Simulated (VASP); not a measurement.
Input of a VASP 6.6.1 run:

Contents of INCAR:

```
PREC = Accurate ; ENCUT = 520
EDIFF = 1E-6 ; ISMEAR = 0
SIGMA = 0.05 ; LREAL = False
LASPH = True ; NELM = 100
ALGO = Normal ; ISIF = 2
LWAVE = False ; LCHARG = False
GGA = PS ; NBANDS = 11
```

Contents of KPOINTS:

```
regular mesh
0
Gamma
  20 20 10
```

The input POSCAR:

```
Si
1.0
    2.6641658205      0.0000000000      0.0000000000
   -1.3320829102      2.3072352804      0.0000000000
    0.0000000000      0.0000000000      4.5388716269
Si
2
Direct
    0.3333333333      0.6666666667      0.2500000000
    0.6666666667      0.3333333333      0.7500000000
```

Potentials or basis: VASP PAW PBE potentials, release 64 (Si).

Run with:

```console
$ cat potpaw_PBE.64/Si/POTCAR > POTCAR
$ mpirun -np 1 vasp_std > vasp.out
```

(1) Estimate the pressure.

(2) What does it give for the band gap on the k mesh?

Results:

(1) 0.1 GPa.

(2) none (metal or under the smearing width).

Caveat: the PAW data sets were made with another functional, which shifts forces and pressure a little.

Cost: the PBEsol single point behind this (2 atoms in its input) needed 36 s of wall time on one MPI rank of Intel Xeon Platinum 8375C (Ice Lake). The host was shared with other jobs.
